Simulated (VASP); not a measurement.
InN (wurtzite): the lattice constant a from VASP (plane waves, PAW) at several levels of theory. Static lattice. The measured value holds thermal and zero-point effects that the static calculation lacks.

```tsv
level	lattice constant a (Å)	error against measurement
LDA	3.508	-0.8 %
PBE	3.584	+1.3 %
PBEsol	3.540	+0.1 %
SCAN	3.546	+0.3 %
r2SCAN	3.552	+0.4 %
```

Measured: 3.537 Å (as given by M J Lucero et al., Journal of Physics Condensed Matter (2012), arXiv:1111.4515).

The cell of the LDA run:

```
InN
1.0
    1.75408    -3.03815     0.00000
    1.75408     3.03815     0.00000
    0.00000     0.00000     5.66809
In N
2 2
Direct
  0.66667   0.33333   0.50005
  0.33333   0.66667   0.00005
  0.66667   0.33333   0.87895
  0.33333   0.66667   0.37895
```

Only levels that ran to the end are used. Left out are those held back, those with too coarse a band path, GW runs whose mesh misses a band edge, hybrids' fits of cells that aren't cubic and levels without matching references; a question may draw on a part of the rest.

The compound is InN in the wurtzite structure.
